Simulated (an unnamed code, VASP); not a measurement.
# ZrO2 (Cubic zirconia): VASP beside the unnamed code, part 3 of 3

Aim: how closely do two programs agree when they are given the same cell, functional and k mesh? The cell is taken from a series of runs on this material, whose earlier steps may have relaxed, scaled, displaced or heated it; both programs get it as it stands.

VASP 6.6.1 and the unnamed code.

So far: Starting point; VASP: zone-centre phonons, LDA, pair 1; the unnamed code: zone-centre phonons, LDA, pair 1; Comparison; the unnamed code: zone-centre phonons, LDA, pair 2.

### 6. VASP: zone-centre phonons, LDA, pair 2

Level of this step: LDA; plane waves and PAW (O, Zr_sv) (VASP).

The same cell, functional (in two slightly different forms) and mesh now go to VASP, with its own data sets.

Input file INCAR:

```
SYSTEM = ZrO2
PREC = Accurate
ENCUT = 600
EDIFF = 1E-08
NELM = 120
ISMEAR = 0
SIGMA = 0.01
LREAL = .FALSE.
ALGO = Normal
GGA = CA
NBANDS = 18
LASPH = .TRUE.
LORBIT = 11
LWAVE = .FALSE.
LCHARG = .FALSE.
ISIF = 2
IBRION = 8
LEPSILON = .TRUE.
GGA_COMPAT = .FALSE.
EFERMI = MIDGAP
KPAR = 2
```

Input file POSCAR:

```
ZrO2
1.0
    0.1545855670      2.5672929655      2.5672929655
    2.5672929655      0.1545855670      2.5672929655
    2.5672929655      2.5672929655      0.1545855670
O Zr
2 1
Direct
    0.2459663916      0.2459663916      0.2459663916
    0.7540336084      0.7540336084      0.7540336084
    0.0000000000      0.0000000000      0.0000000000
```

Input file KPOINTS:

```
Automatic mesh
0
Gamma
8 8 8
0 0 0
```

PAW data sets: O and Zr_sv (LDA family, release 64).

Run with:

```bash
$ mpirun -np 2 vasp_std
```

Numbers of over 12 decimals in the logs are rounded to 6 here.

What it wrote:

```text
[... set-up lines as in an earlier step ...]
 entering main loop
       N       E                     dE             d eps       ncg     rms          rms(c)
DAV:   1     0.197772883951E+03    0.19777E+03   -0.15735E+04  2340   0.154E+03
DAV:   2    -0.272131194525E+02   -0.22499E+03   -0.21958E+03  2786   0.379E+02
DAV:   3    -0.369721956210E+02   -0.97591E+01   -0.97153E+01  3206   0.766E+01
DAV:   4    -0.372733277494E+02   -0.30113E+00   -0.30091E+00  3190   0.101E+01
[...]
DAV:  14    -0.312517552694E+02    0.58126E-07   -0.21478E-07  2840   0.433E-03    0.306E-03
DAV:  15    -0.312517552563E+02    0.13084E-07   -0.32064E-08  2484   0.197E-03    0.477E-04
DAV:  16    -0.312517552558E+02    0.49295E-09   -0.46880E-09  1178   0.580E-04
   1 F= -.31251755E+02 E0= -.31251755E+02  d E =0.000000E+00
 Linear response reoptimize wavefunctions to high precision
DAV:   1    -0.312517552560E+02   -0.18281E-09   -0.34219E-09  2470   0.387E-04
DAV:   2    -0.312517552560E+02    0.14552E-10   -0.85830E-11  1176   0.510E-05
 Linear response G [H, r] |phi>, progress :
  Direction:   1
[...]
RMM:  19    -0.361761429383E+00   -0.64633E-08   -0.23893E-08 13683   0.775E-06    0.231E-06
 first order change of Fermi-energy  -0.38392E-01
 force on displaced ion       1 direction 1 : -13.020   0.562   0.562
 Born effective charge ion    1 direction 1 :  -2.870   0.079   0.079
 Linear response progress:
  Degree of freedom:   2/  2
       N       E                     dE             d eps       ncg     rms          rms(c)
RMM:   1    -0.709468108007E+00   -0.70947E+00    0.18727E+00  6646   0.124E+01
RMM:   2    -0.662744252678E+00    0.46724E-01   -0.10345E-01  8375   0.230E+00    0.210E-01
RMM:   3    -0.664723300299E+00   -0.19790E-02   -0.30060E-02 10263   0.667E-01    0.797E-02
RMM:   4    -0.666361113384E+00   -0.16378E-02   -0.86013E-03 13065   0.283E-01    0.423E-02
[...]
RMM:  28    -0.666672169881E+00   -0.14165E-07   -0.64234E-08  8934   0.107E-05    0.511E-07
RMM:  29    -0.666672187617E+00   -0.17736E-07   -0.52720E-08  9054   0.874E-06    0.203E-07
RMM:  30    -0.666672198790E+00   -0.11173E-07   -0.39088E-08  8102   0.696E-06    0.200E-08
 first order change of Fermi-energy  -0.17121E-04
 force on displaced ion       3 direction 1 :  -8.156   1.356   1.356
 Born effective charge ion    3 direction 1 :   5.740  -0.158  -0.158
 Born effective charges drift removed
 Linear response finished
```

Hardware: 2 MPI ranks of Intel Xeon Platinum 8488C (Sapphire Rapids), shared host.

OUTCAR, selected parts (step 6):

```text
  Total        2.0166387      2.0166387      2.0166387     -0.9666911     -0.9666911     -0.9666911
  in kB      104.9401609    104.9401609    104.9401609    -50.3038659    -50.3038659    -50.3038659
  external PRESSURE =     104.9401609 kB  Pullay stress =       0.0000000 kB

 POSITION                                       TOTAL-FORCE (eV/Angst)
 -----------------------------------------------------------------------------------
      1.30096      1.30096      1.30096        -0.012102     -0.012102     -0.012102
      3.98821      3.98821      3.98821         0.012102      0.012102      0.012102
      0.00000      0.00000      0.00000        -0.000000     -0.000000     -0.000000
 -----------------------------------------------------------------------------------
    total drift:                                0.000000      0.000000      0.000000

 MACROSCOPIC STATIC DIELECTRIC TENSOR (including local field effects in DFT)
 ------------------------------------------------------
           5.817910    -0.097074    -0.097074
          -0.097074     5.817910    -0.097074
          -0.097074    -0.097074     5.817910
 ------------------------------------------------------

 MACROSCOPIC STATIC DIELECTRIC TENSOR IONIC CONTRIBUTION
 ------------------------------------------------------
          24.908108     3.412096     3.412096
           3.412096    24.908108     3.412096
           3.412096     3.412096    24.908108
 ------------------------------------------------------

[... 2 further parts left out ...]
```

### 7. Differences

What differs besides the data sets and the points named for the pairs above, as far as they apply: VASP's response is taken on the typed mesh, the unnamed code refines its own for the field response alone. Total energies have different zeros and are not compared.

Compared:

```csv
quantity,unnamed code,VASP,difference
ε∞ xx,5.81,5.82,-0.21 %
ε∞ yy,5.81,5.82,-0.21 %
ε∞ zz,5.81,5.82,-0.21 %
Born charge of O1 (mean of the diagonal) (e),-2.87,-2.87,0.00
Born charge of Zr3 (mean of the diagonal) (e),5.74,5.74,0.00
optical mode 1 (cm⁻¹),243.7,250.2,-2.60 %
optical mode 2 to 3 (cm⁻¹),322.8,330.4,-2.28 %
optical mode 4 (cm⁻¹),596.0,598.3,-0.39 %
optical mode 5 to 6 (cm⁻¹),613.5,617.2,-0.60 %
```

Modes are paired by rising frequency, not by their patterns, so a pair may set unlike modes beside each other; they are those without the splitting of longitudinal modes.

### 8. VASP: zone-centre phonons, LDA, pair 3

Second derivatives magnify differences that forces hide, and they need a tight electronic threshold. The cell compared in this pair holds 31.02 Å³, against 30.79 Å³ for the pair before.

INCAR is that of step 6.

Input file POSCAR:

```
ZrO2
1.0
    0.1144105523      2.5522503195      2.5522503195
    2.5522503195      0.1144105523      2.5522503195
    2.5522503195      2.5522503195      0.1144105523
O Zr
2 1
Direct
    0.2468415668      0.2468415668      0.2468415668
    0.7531584332      0.7531584332      0.7531584332
    0.0000000000      0.0000000000      0.0000000000
```

KPOINTS is that of step 6.

Run with:

```bash
$ mpirun -np 2 vasp_std
```

What it wrote:

```text
[... set-up lines as in an earlier step ...]
 entering main loop
       N       E                     dE             d eps       ncg     rms          rms(c)
DAV:   1     0.202038393736E+03    0.20204E+03   -0.15887E+04  2340   0.155E+03
DAV:   2    -0.274198476107E+02   -0.22946E+03   -0.22218E+03  2872   0.381E+02
DAV:   3    -0.370890120484E+02   -0.96692E+01   -0.96257E+01  3270   0.762E+01
DAV:   4    -0.373576049493E+02   -0.26859E+00   -0.26842E+00  3144   0.967E+00
[...]
DAV:  14    -0.313047862258E+02    0.59214E-07   -0.20524E-07  3070   0.384E-03    0.390E-03
DAV:  15    -0.313047862099E+02    0.15831E-07   -0.41208E-08  2464   0.216E-03    0.445E-04
DAV:  16    -0.313047862097E+02    0.23692E-09   -0.47175E-09  1176   0.576E-04
   1 F= -.31304786E+02 E0= -.31304786E+02  d E =0.000000E+00
 Linear response reoptimize wavefunctions to high precision
DAV:   1    -0.313047862098E+02   -0.10596E-09   -0.32545E-09  2458   0.352E-04
DAV:   2    -0.313047862099E+02   -0.56843E-10   -0.72432E-11  1176   0.468E-05
 Linear response G [H, r] |phi>, progress :
  Direction:   1
[...]
RMM:  17    -0.361730523041E+00   -0.73929E-08   -0.56074E-08 13704   0.186E-05    0.758E-07
 first order change of Fermi-energy  -0.36032E-01
 force on displaced ion       1 direction 1 : -12.665   0.420   0.420
 Born effective charge ion    1 direction 1 :  -2.871   0.060   0.060
 Linear response progress:
  Degree of freedom:   2/  2
       N       E                     dE             d eps       ncg     rms          rms(c)
RMM:   1    -0.709698674585E+00   -0.70970E+00    0.18618E+00  6664   0.123E+01
RMM:   2    -0.663451912246E+00    0.46247E-01   -0.10224E-01  8366   0.228E+00    0.210E-01
RMM:   3    -0.665417303558E+00   -0.19654E-02   -0.30493E-02 10201   0.664E-01    0.790E-02
RMM:   4    -0.667083731853E+00   -0.16664E-02   -0.88836E-03 13029   0.282E-01    0.431E-02
[...]
RMM:  28    -0.667384419149E+00    0.10761E-08   -0.11301E-07  9184   0.120E-05    0.150E-06
RMM:  29    -0.667384408597E+00    0.10552E-07   -0.95758E-08  9434   0.978E-06    0.183E-06
RMM:  30    -0.667384401758E+00    0.68391E-08   -0.77683E-08  7675   0.778E-06    0.232E-06
 first order change of Fermi-energy  -0.42292E-04
 force on displaced ion       3 direction 1 :  -7.669   1.012   1.012
 Born effective charge ion    3 direction 1 :   5.742  -0.120  -0.120
 Born effective charges drift removed
 Linear response finished
```

From OUTCAR (step 8):

```text
  Total        1.5039930      1.5039930      1.5039930     -0.7064518     -0.7064518     -0.7064518
  in kB       77.6901870     77.6901870     77.6901870    -36.4924382    -36.4924382    -36.4924382
  external PRESSURE =      77.6901870 kB  Pullay stress =       0.0000000 kB

 POSITION                                       TOTAL-FORCE (eV/Angst)
 -----------------------------------------------------------------------------------
      1.28824      1.28824      1.28824        -0.008759     -0.008759     -0.008759
      3.93067      3.93067      3.93067         0.008759      0.008759      0.008759
      0.00000      0.00000      0.00000        -0.000000     -0.000000     -0.000000
 -----------------------------------------------------------------------------------
    total drift:                                0.000000      0.000000      0.000000

 MACROSCOPIC STATIC DIELECTRIC TENSOR (including local field effects in DFT)
 ------------------------------------------------------
           5.810134    -0.074603    -0.074603
          -0.074603     5.810134    -0.074603
          -0.074603    -0.074603     5.810134
 ------------------------------------------------------

 MACROSCOPIC STATIC DIELECTRIC TENSOR IONIC CONTRIBUTION
 ------------------------------------------------------
          25.842861     2.723031     2.723031
           2.723031    25.842861     2.723031
           2.723031     2.723031    25.842861
 ------------------------------------------------------

[... 1 part as in an earlier step ...]

[... 1 further part left out ...]
```

### 9. The unnamed code: zone-centre phonons, LDA, pair 3

The same cell, functional (in two slightly different forms) and mesh now go to the unnamed code, which takes its cutoff from its data sets.

The cell is taken from a series of runs on this material, whose earlier steps may have relaxed, scaled, displaced or heated it; both programs get it as it stands.

Input file input.yaml:

```yaml
crystal:
  lattice:
    - [0.1144105523, 2.5522503195, 2.5522503195]
    - [2.5522503195, 0.1144105523, 2.5522503195]
    - [2.5522503195, 2.5522503195, 0.1144105523]
  atoms:
    - { symbol: O, position: [0.2468415668, 0.2468415668, 0.2468415668] }
    - { symbol: O, position: [0.7531584332, 0.7531584332, 0.7531584332] }
    - { symbol: Zr, position: [0.0, 0.0, 0.0] }
kpoints:
  mp_grid: { grid: [8, 8, 8] }
hamiltonian:
  xc: lda
  pseudopotentials: { kind: paw, paw: { folder: soft_1 }, xc_functional: pbe }
scf:
  occupations: { method: fixed }
output:
  eigenvalues: true
phonons:
  method: dfpt
  dielectric: true
  rigid_motions: translations
```

Run with:

```bash
$ dft run input.yaml --threads 4 --pin off --max-ram 10240MiB --backend cpu --events-out ev --progress --plain --runs-dir out
```

What it wrote:

```text
[...]
Crystal: 3 atoms, lattice volume = 31.016 Å³
Basis set: ecut = 420 eV, 587 PW (Γ), exchange–correlation on 50×50×50 points (8 copies of the dense FFT grid, shifted against one another)
Bands: 16, of which v1, the nominal top of the filled ones, is band 12 counted from 1 (11 counted from 0)
Symmetry: 12 space group operations
k-points: 150 of 512 (irreducible under 2 space group operations, time reversal used)
[...]
optical modes at Γ + LO–TO along q̂ = [1.0000, 0.0000, 0.0000]:
      ω (cm⁻¹)  modes    IR ((D/Å)²/amu)
[...]
optical modes at Γ + LO–TO along q̂ = [0.0000, 1.0000, 0.0000]:
      ω (cm⁻¹)  modes    IR ((D/Å)²/amu)
[...]
optical modes at Γ + LO–TO along q̂ = [0.0000, 0.0000, 1.0000]:
      ω (cm⁻¹)  modes    IR ((D/Å)²/amu)
[...]
308.31      1            33.4777
        592.41      1             0.0000
        605.44      2             0.0000
        683.22      1            32.4040
[key lines of the parts left out:]
SCF converged after 9 iterations
Free energy (F): -5193.517600 eV
Fermi energy:    12.736970 eV
```

Elapsed: 58 s, on 4 threads of Intel Xeon at 2.50GHz (Skylake/Cascade Lake), shared host; peak memory 0.59 GiB.

### 10. Comparison

Compared:

```csv
quantity,unnamed code,VASP,difference
ε∞ xx,5.80,5.81,-0.20 %
ε∞ yy,5.80,5.81,-0.20 %
ε∞ zz,5.80,5.81,-0.20 %
Born charge of O1 (mean of the diagonal) (e),-2.87,-2.87,0.00
Born charge of Zr3 (mean of the diagonal) (e),5.74,5.74,0.00
optical mode 1 (cm⁻¹),248.3,254.7,-2.52 %
optical mode 2 to 3 (cm⁻¹),308.3,315.7,-2.33 %
optical mode 4 (cm⁻¹),592.4,594.9,-0.42 %
optical mode 5 to 6 (cm⁻¹),605.4,609.1,-0.60 %
```

Modes are paired by rising frequency, not by their patterns, so a pair may set unlike modes beside each other; they are those without the splitting of longitudinal modes.

### 11. Outcome

- r.m.s. difference of the optical zone-centre modes, each program's sorted by frequency (zone-centre phonons, LDA, pair 1): 5.0 cm⁻¹
- difference in optical mode 1 to 3 (zone-centre phonons, LDA, pair 1): -2.4 %
- r.m.s. difference of the optical zone-centre modes, each program's sorted by frequency (zone-centre phonons, LDA, pair 2): 5.6 cm⁻¹
- difference in optical mode 1 (zone-centre phonons, LDA, pair 2): -2.6 %
- r.m.s. difference of the optical zone-centre modes, each program's sorted by frequency (zone-centre phonons, LDA, pair 3): 5.5 cm⁻¹
- difference in optical mode 1 (zone-centre phonons, LDA, pair 3): -2.5 %

In words: The r.m.s. difference of the optical zone-centre modes, each program's sorted by frequency is 5.0 cm⁻¹ (zone-centre phonons, LDA, pair 1). Among the rows given in per cent, the largest difference of the zone-centre phonons, LDA, pair 1 pair is in optical mode 1 to 3, -2.4 %. Among the rows given in per cent, the largest difference of the zone-centre phonons, LDA, pair 2 pair is in optical mode 1, -2.6 %. Among the rows given in per cent, the largest difference of the zone-centre phonons, LDA, pair 3 pair is in optical mode 1, -2.5 %. How closely two codes agree says nothing of how well the functional describes the real material.

[Lines on the potential files, build, host, timing and source positions are cut from VASP's logs without a mark.]

[Logs are printed without paths, hosts, clocks, repeated set-up lines and the standing remarks that a program may print on its own settings, such as how far it seeks lower states.]

[Hosts, paths, dates, database ids (printed as entryN), source tags and the programs' standing remarks are cut or masked in the printed files.]

[VASP runs that did not converge can be left out without a line of their own.]
